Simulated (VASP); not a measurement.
# TaTc (Pm-3m) in VASP: a series of runs, part 2 of 2

VASP 6.6.1.

### 3 Single point, PBEsol+D4

This run uses another cell than the first one, of 15.52 Å³/atom.

The input, INCAR:

```
ALGO = Normal
EDIFF = 1E-6
ENCUT = 520
GGA = PS
ISIF = 2
ISMEAR = -1
IVDW = 13
LASPH = T
LCHARG = F
LREAL = F
LWAVE = F
NBANDS = 19
NELM = 100
PREC = Accurate
SIGMA = 0.05
```

The input, KPOINTS:

```
k-points
0
Gamma
  10 10 10
```

The input, POSCAR:

```
TaTc
1.0
    3.1428362485      0.0000000000      0.0000000000
    0.0000000000      3.1428362485      0.0000000000
    0.0000000000      0.0000000000      3.1428362485
Ta Tc
1 1
Direct
    0.0000000000      0.0000000000      0.0000000000
    0.5000000000      0.5000000000      0.5000000000
```

Potentials or basis: VASP PAW PBE potentials, release 64 (Ta_pv, Tc_pv).

The run is started by

```sh
cat potpaw_PBE.64/Ta_pv/POTCAR potpaw_PBE.64/Tc_pv/POTCAR > POTCAR
mpirun -np 1 vasp_std > vasp.out
```

OUTCAR:

```text
EDIFF = 1E-6
   ENCUT = 520
   GGA = PS
   ISIF = 2
   ISMEAR = -1
   IVDW = 13
   LASPH = T
   LREAL = F
   NELM = 100
   PREC = Accurate

 ion  position               nearest neighbor table
   1  0.000  0.000  0.000-   2 2.72   2 2.72   2 2.72   2 2.72   2 2.72   2 2.72   2 2.72   2 2.72

   2  0.500  0.500  0.500-   1 2.72   1 2.72   1 2.72   1 2.72   1 2.72   1 2.72   1 2.72   1 2.72

  LATTYP: Found a simple cubic cell.
 ALAT       =     3.1428362485

  Lattice vectors:

 A1 = (   3.1428362485,   0.0000000000,   0.0000000000)
 A2 = (   0.0000000000,   3.1428362485,   0.0000000000)
 A3 = (   0.0000000000,   0.0000000000,   3.1428362485)

Analysis of symmetry for initial positions (statically):
=====================================================================
 Subroutine PRICEL returns:
 Original cell was already a primitive cell.

 Routine SETGRP: Setting up the symmetry group for a
 simple cubic supercell.

 Subroutine GETGRP returns: Found 48 space group operations
 (whereof 48 operations were pure point group operations)
 out of a pool of 48 trial point group operations.

The static configuration has the point symmetry O_h .

Analysis of symmetry for dynamics (positions and initial velocities):
=====================================================================
 Subroutine PRICEL returns:
 Original cell was already a primitive cell.

 Routine SETGRP: Setting up the symmetry group for a
 simple cubic supercell.

 Subroutine GETGRP returns: Found 48 space group operations
 (whereof 48 operations were pure point group operations)
 out of a pool of 48 trial point group operations.

The dynamic configuration has the point symmetry O_h .

 Subroutine INISYM returns: Found 48 space group operations
 (whereof 48 operations are pure point group operations),
 and found     1 'primitive' translations

----------------------------------------------------------------------------------------

                                     Primitive cell
[... 109 lines left out ...]
   IMIX   =      4    mixing-type and parameters
     AMIX     =   0.40;   BMIX     =  1.00
     AMIX_MAG =   1.60;   BMIX_MAG =  1.00
  volume/ion in A,a.u.               =      15.52       104.74
  Fermi-wavevector in a.u.,A,eV,Ry     =   1.502531  2.839372 30.716512  2.257600
  Thomas-Fermi vector in A             =   2.613760
   LORBIT       =      0    0 simple, 1 ext, 2 COOP (PROOUT), +10 PAW based schemes
   GGA     = PS    functional components
   LHFCALC =     F    Hartree Fock is set to
   AEXX    =    0.0000 exact exchange contribution
   IVDW    =    13    specifies the selected vdW correction
   LEPSILON=     F    determine dielectric tensor
   LRPA    =     F    only Hartree local field effects (RPA)
 non-spin polarized calculation
  energy-cutoff  :      520.00
  volume of cell :       31.04
 maximum number of plane-waves:       860
 NGX is ok and might be reduce to    24
   NGX = 11   NGY = 11   NGZ = 11

 number of electron      23.9999996 magnetization

 Free energy of the ion-electron system (eV)
  ---------------------------------------------------
  ext. energy  EPLUGINS =         0.00000000
  ---------------------------------------------------
  free energy    TOTEN  =       -24.77736536 eV

  energy without entropy =      -24.77254616  energy(sigma->0) =      -24.77495576

 E-fermi :   9.4827     XC(G=0): -13.4999

 val. band max:        9.4688289832   @ k =   0.5000   0.4000   0.0000
 cond. band min:       9.5453149772   @ k =   0.4000   0.4000   0.0000
 fundamental gap:      0.0764859940
 Fermi energy:         9.4826951354

 k-point     1 :       0.0000    0.0000    0.0000
  band No.  band energies     occupation
      1     -29.1861      2.00000
      2     -29.1861      2.00000
      3     -29.1861      2.00000
      4     -24.7225      2.00000
      5     -24.7225      2.00000
      6     -24.7225      2.00000
[... 505 lines left out ...]
      6     -24.7659      2.00000
[... 11 lines left out ...]
     18      16.4242      0.00000
     19      22.3754      0.00000

 [... further k-points ...]

------------------------ aborting loop because EDIFF is reached ----------------------------------------

  DFT-D4 for vdW energy calculation

  Edisp (eV):   -0.53275

  FORCE on cell =-STRESS in cart. coord.  units (eV):
  Direction    XX          YY          ZZ          XY          YZ          ZX
  --------------------------------------------------------------------------------------
  -------------------------------------------------------------------------------------
  Total       0.00537     0.00537     0.00537     0.00000     0.00000    -0.00000
  in kB       0.27712     0.27712     0.27712     0.00000     0.00000    -0.00000
  external pressure =        0.28 kB  Pullay stress =        0.00 kB

 VOLUME and BASIS-vectors are now :
 -----------------------------------------------------------------------------
  energy-cutoff  :      520.00
  volume of cell :       31.04
      direct lattice vectors                 reciprocal lattice vectors
     3.142836249  0.000000000  0.000000000     0.318183934  0.000000000  0.000000000
     0.000000000  3.142836249  0.000000000     0.000000000  0.318183934  0.000000000
     0.000000000  0.000000000  3.142836249     0.000000000  0.000000000  0.318183934

 POSITION                                       TOTAL-FORCE (eV/Angst)
 -----------------------------------------------------------------------------------
      0.00000      0.00000      0.00000         0.000000      0.000000      0.000000
      1.57142      1.57142      1.57142         0.000000      0.000000      0.000000
 -----------------------------------------------------------------------------------
    total drift:                                0.000000      0.000000     -0.000000

  FREE ENERGIE OF THE ION-ELECTRON SYSTEM (eV)
  ---------------------------------------------------
  free  energy   TOTEN  =       -25.3101115949 eV

  energy  without entropy=      -25.3052923999  energy(sigma->0) =      -25.30770200
```

OSZICAR:

```text
N       E                     dE             d eps       ncg     rms          rms(c)
DAV:   1     0.245323458836E+03    0.24532E+03   -0.14187E+04  2128   0.133E+03
DAV:   2    -0.197310628746E+02   -0.26505E+03   -0.26024E+03  2406   0.390E+02
DAV:   3    -0.260649742807E+02   -0.63339E+01   -0.62919E+01  2509   0.646E+01
DAV:   4    -0.261078368483E+02   -0.42863E-01   -0.42829E-01  2371   0.567E+00
DAV:   5    -0.261082802157E+02   -0.44337E-03   -0.44336E-03  2362   0.557E-01    0.242E+01
DAV:   6    -0.250808690574E+02    0.10274E+01   -0.20209E+00  2330   0.121E+01    0.964E+00
DAV:   7    -0.249254574684E+02    0.15541E+00   -0.18533E+00  2309   0.763E+00    0.440E+00
DAV:   8    -0.247817073561E+02    0.14375E+00   -0.80843E-01  2221   0.554E+00    0.756E-01
DAV:   9    -0.247774228484E+02    0.42845E-02   -0.10827E-02  2334   0.844E-01    0.113E-01
DAV:  10    -0.247773693659E+02    0.53482E-04   -0.50815E-04  2596   0.179E-01    0.403E-02
DAV:  11    -0.247773662212E+02    0.31447E-05   -0.17351E-05  2375   0.274E-02    0.205E-02
DAV:  12    -0.247773652033E+02    0.10179E-05   -0.71749E-06  2354   0.178E-02    0.120E-03
DAV:  13    -0.247773653577E+02   -0.15441E-06   -0.10965E-07  1193   0.278E-03
   1 F= -.25310112E+02 E0= -.25307702E+02  d E =-.481919E-02
```

Run time: 14 s. Hardware: 1 thread of Intel Xeon 8481C, shared host; peak memory 0.16 GiB.

What came out:

```yaml
Free_energy: -25.3101 eV
Pressure: 0.0 GPa
Band_gap_on_the_k_mesh: zero (bands 12 and 13 overlap by 1.94 eV)
Dispersion_energy_per_atom: -0.266 eV
```

Levels at points of the mesh, in eV from the Fermi level:
```csv
k point,band 9,band 10,band 11,band 12,band 13,band 14,band 15,band 16
"(0.00, 0.00, 0.00)",-5.49,-1.29,-1.29,-1.29,2.16,2.16,5.28,5.28
"(0.50, 0.00, 0.00)",-3.07,-2.01,-1.16,-1.16,0.08,0.57,0.57,2.49
"(0.50, 0.50, 0.00)",-3.34,-3.34,1.32,1.41,1.41,1.52,2.72,4.86
"(0.50, 0.50, 0.50)",-2.85,-2.31,-2.31,-2.31,1.43,1.43,5.06,5.06
```

Caveat: the PAW data sets were made with another functional, which shifts forces and pressure a little; spin-orbit coupling is left out, which moves the levels of the heavy elements.

### 4 Relaxation of cell and atoms, PBEsol+D4, target pressure 6 GPa, at which the enthalpy is minimised

This run uses another cell than the first one, of 15.96 Å³/atom.

The input, INCAR:

```
PREC = Accurate ; ENCUT = 600
EDIFF = 1E-7 ; ISMEAR = -1
SIGMA = 0.05 ; LREAL = F
LASPH = T ; NELM = 60
ALGO = Normal ; ISIF = 3
LWAVE = F ; LCHARG = F
GGA = PS ; IVDW = 13
IBRION = 2 ; NSW = 80
EDIFFG = -0.01 ; PSTRESS = 60.0
```

The input, KPOINTS:

```
regular mesh
0
Gamma
  10 10 10
```

The input, POSCAR:

```
TaTc
1.0
    3.1720000000      0.0000000000      0.0000000000
    0.0000000000      3.1720000000      0.0000000000
    0.0000000000      0.0000000000      3.1720000000
Ta Tc
1 1
Direct
    0.0000000000      0.0000000000      0.0000000000
    0.5000000000      0.5000000000      0.5000000000
```

The run is started by

```sh
cat potpaw_PBE.64/Ta_pv/POTCAR potpaw_PBE.64/Tc_pv/POTCAR > POTCAR
mpirun -np 1 vasp_std > vasp.out
```

Wall time 94 s (1 thread of Intel Xeon 8481C, shared host); peak memory 0.2 GiB.

The run converged. Its results:

* Free energy: -25.2998 eV
* Relaxed volume: 15.21 Å³/atom
* Relaxed cell: a = 3.122 Å, b = 3.122 Å, c = 3.122 Å, α = 90.00°, β = 90.00°, γ = 90.00°
* Space group after relaxing (to 0.1 Å): Pm-3m (No. 221)
* Energy change on relaxing (the run minimises the enthalpy): -4.3 meV/atom
* Ionic steps: 7
* Pressure after relaxing: 6.0 GPa
* Band gap on the k mesh: zero (bands 12 and 13 overlap by 2.04 eV)
* Dispersion energy per atom: -0.271 eV

The path:
```tsv
step	energy change (eV)	largest force (eV/Å)	pressure (GPa)	volume (Å³)
1	0.0000	0.0000	-7.31	31.92
2	0.8946	0.0000	69.39	26.17
3	-0.0122	0.0000	4.95	30.53
4	-0.0092	0.0000	5.85	30.45
5	-0.0082	0.0000	6.14	30.42
6	-0.0100	0.0000	5.63	30.47
7	-0.0087	0.0000	6.01	30.43
```

Final structure:
```cif
data_structure
_symmetry_space_group_name_H-M 'P 1'
_symmetry_Int_Tables_number 1
_cell_length_a 3.1220
_cell_length_b 3.1220
_cell_length_c 3.1220
_cell_angle_alpha 90.000
_cell_angle_beta 90.000
_cell_angle_gamma 90.000
_cell_volume 30.43
loop_
_atom_site_label
_atom_site_type_symbol
_atom_site_fract_x
_atom_site_fract_y
_atom_site_fract_z
_atom_site_occupancy
Ta1 Ta 0.00000 0.00000 0.00000 1
Tc1 Tc 0.50000 0.50000 0.50000 1
```

Levels at points of the mesh, in eV from the Fermi level:
```
           k point  band 10  band 11  band 12  band 13  band 14  band 15
(0.00, 0.00, 0.00)    -1.34    -1.34    -1.34     2.19     2.19     5.41
(0.50, 0.00, 0.00)    -2.10    -1.20    -1.20     0.07     0.56     0.56
(0.50, 0.50, 0.00)    -3.44     1.35     1.48     1.48     1.56     2.77
(0.50, 0.50, 0.50)    -2.36    -2.36    -2.36     1.46     1.46     5.17
```

Caveat: the cell is relaxed towards a set pressure, so the run minimises the enthalpy, not the energy; the PAW data sets were made with another functional, which shifts forces and pressure a little; spin-orbit coupling is left out, which moves the levels of the heavy elements.

### 5 Single point, PBEsol+D4

This run uses another cell than the first one, of 15.42 Å³/atom.

The input, INCAR:

```
  ALGO = Normal
  EDIFF = 1E-6
  ENCUT = 520
  GGA = PS
  ISIF = 2
  ISMEAR = -1
  IVDW = 13
  LASPH = T
  LCHARG = F
  LREAL = F
  LWAVE = F
  NBANDS = 19
  NELM = 100
  PREC = Accurate
  SIGMA = 0.05
```

The input, KPOINTS:

```
k-points
0
Gamma
  10 10 10
```

The input, POSCAR:

```
TaTc
1.0
    3.1357427245      0.0000000000      0.0000000000
    0.0000000000      3.1357427245      0.0000000000
    0.0000000000      0.0000000000      3.1357427245
Ta Tc
1 1
Direct
    0.0000000000      0.0000000000      0.0000000000
    0.5000000000      0.5000000000      0.5000000000
```

The run is started by

```sh
cat potpaw_PBE.64/Ta_pv/POTCAR potpaw_PBE.64/Tc_pv/POTCAR > POTCAR
mpirun -np 1 vasp_std > vasp.out
```

Wall time 16 s (1 thread of Intel Xeon 8481C, shared host); peak memory 0.16 GiB.

It converged, with:

```yaml
Free_energy: -25.3086 eV
Pressure: 2.0 GPa
Band_gap_on_the_k_mesh: zero (bands 12 and 13 overlap by 1.97 eV)
Dispersion_energy_per_atom: -0.268 eV
```

Levels at points of the mesh, in eV from the Fermi level:
```csv
k point,band 9,band 10,band 11,band 12,band 13,band 14,band 15,band 16
"(0.00, 0.00, 0.00)",-5.55,-1.30,-1.30,-1.30,2.17,2.17,5.32,5.32
"(0.50, 0.00, 0.00)",-3.10,-2.04,-1.17,-1.17,0.08,0.57,0.57,2.51
"(0.50, 0.50, 0.00)",-3.37,-3.37,1.33,1.44,1.44,1.53,2.73,4.89
"(0.50, 0.50, 0.50)",-2.87,-2.33,-2.33,-2.33,1.44,1.44,5.10,5.10
```

Caveat: the PAW data sets were made with another functional, which shifts forces and pressure a little; spin-orbit coupling is left out, which moves the levels of the heavy elements.

### 6 Relaxation of cell and atoms, PBEsol+D4

This run uses another cell than the first one, of 15.96 Å³/atom.

The input, INCAR:

```
PREC = Accurate ; ENCUT = 600
EDIFF = 1E-6 ; ISMEAR = -1
SIGMA = 0.05 ; LREAL = F
LASPH = T ; NELM = 60
ALGO = Normal ; ISIF = 3
LWAVE = F ; LCHARG = F
GGA = PS ; IVDW = 13
IBRION = 2 ; NSW = 80
EDIFFG = -0.01
```

The input, KPOINTS:

```
Automatic mesh
0
Gamma
  10 10 10
```

The input, POSCAR:

```
TaTc
1.0
    3.1720000000      0.0000000000      0.0000000000
    0.0000000000      3.1720000000      0.0000000000
    0.0000000000      0.0000000000      3.1720000000
Ta Tc
1 1
Direct
    0.0000000000      0.0000000000      0.0000000000
    0.5000000000      0.5000000000      0.5000000000
```

Potentials or basis: VASP PAW PBE potentials, release 64 (Ta_pv, Tc_pv).

The run is started by

```sh
cat potpaw_PBE.64/Ta_pv/POTCAR potpaw_PBE.64/Tc_pv/POTCAR > POTCAR
mpirun -np 1 vasp_std > vasp.out
```

It took 40 s on 1 thread of Intel Xeon 8481C, shared host; peak memory 0.19 GiB.

It converged, with:

| Property | Result |
| --- | --- |
| Free energy | -25.3112 eV |
| Relaxed volume | 15.53 Å³/atom |
| Relaxed cell | a = 3.143 Å, b = 3.143 Å, c = 3.143 Å, α = 90.00°, β = 90.00°, γ = 90.00° |
| Space group after relaxing (to 0.1 Å) | Pm-3m (No. 221) |
| Energy gained by relaxing | 10.1 meV/atom |
| Ionic steps | 4 |
| Pressure after relaxing | 0.0 GPa |
| Band gap on the k mesh | zero (bands 12 and 13 overlap by 1.93 eV) |
| Dispersion energy per atom | -0.266 eV |

Step by step:
| step | energy change (eV) | largest force (eV/Å) | pressure (GPa) | volume (Å³) |
| --- | --- | --- | --- | --- |
| 1 | 0.0000 | 0.0000 | -7.31 | 31.92 |
| 2 | 0.1662 | 0.0000 | 26.95 | 28.67 |
| 3 | -0.0201 | 0.0000 | -0.24 | 31.08 |
| 4 | -0.0201 | 0.0000 | -0.02 | 31.06 |

Final structure:
```cif
data_structure
_symmetry_space_group_name_H-M 'P 1'
_symmetry_Int_Tables_number 1
_cell_length_a 3.1433
_cell_length_b 3.1433
_cell_length_c 3.1433
_cell_angle_alpha 90.000
_cell_angle_beta 90.000
_cell_angle_gamma 90.000
_cell_volume 31.06
loop_
_atom_site_label
_atom_site_type_symbol
_atom_site_fract_x
_atom_site_fract_y
_atom_site_fract_z
_atom_site_occupancy
Ta1 Ta 0.00000 0.00000 0.00000 1
Tc1 Tc 0.50000 0.50000 0.50000 1
```

Levels at points of the mesh, in eV from the Fermi level:
```csv
k point,band 9,band 10,band 11,band 12,band 13,band 14,band 15,band 16
"(0.00, 0.00, 0.00)",-5.49,-1.29,-1.29,-1.29,2.16,2.16,5.28,5.28
"(0.50, 0.00, 0.00)",-3.06,-2.00,-1.16,-1.16,0.08,0.57,0.57,2.48
"(0.50, 0.50, 0.00)",-3.34,-3.34,1.32,1.41,1.41,1.52,2.72,4.85
"(0.50, 0.50, 0.50)",-2.85,-2.31,-2.31,-2.31,1.43,1.43,5.05,5.05
```

Caveat: the PAW data sets were made with another functional, which shifts forces and pressure a little; spin-orbit coupling is left out, which moves the levels of the heavy elements.

### 7 Summary

```csv
task,cell,cutoff (eV),gap on the mesh (eV),pressure (GPa)
single point,"a = 3.129 Å, 2 atoms",520,none,4.0
single point,"a = 3.143 Å, 2 atoms",520,none,0.0
relaxation of cell and atoms,"relaxed to 6 GPa from a = 3.172 Å, 2 atoms",600,none,6.0
single point,"a = 3.136 Å, 2 atoms",520,none,2.0
relaxation of cell and atoms,"relaxed from a = 3.172 Å, 2 atoms",600,none,0.0
```

Alike in all rows: level PBEsol+D4; potentials or basis VASP PAW PBE potentials, release 64 (Ta_pv, Tc_pv); no spin polarisation; k mesh 10 × 10 × 10; smearing fermi-dirac 0.05 eV.

Caveats: the PAW data sets were made with another functional, which shifts forces and pressure a little; spin-orbit coupling is left out, which moves the levels of the heavy elements; the cell stands under pressure (at least some runs); the cell is relaxed towards a set pressure, so the run minimises the enthalpy, not the energy (at least some runs).

Total energies depend on the potentials used, so only differences within one code and one set of settings carry meaning.

The gap in the log of VASP goes by the Fermi energy; the results here count the filled bands.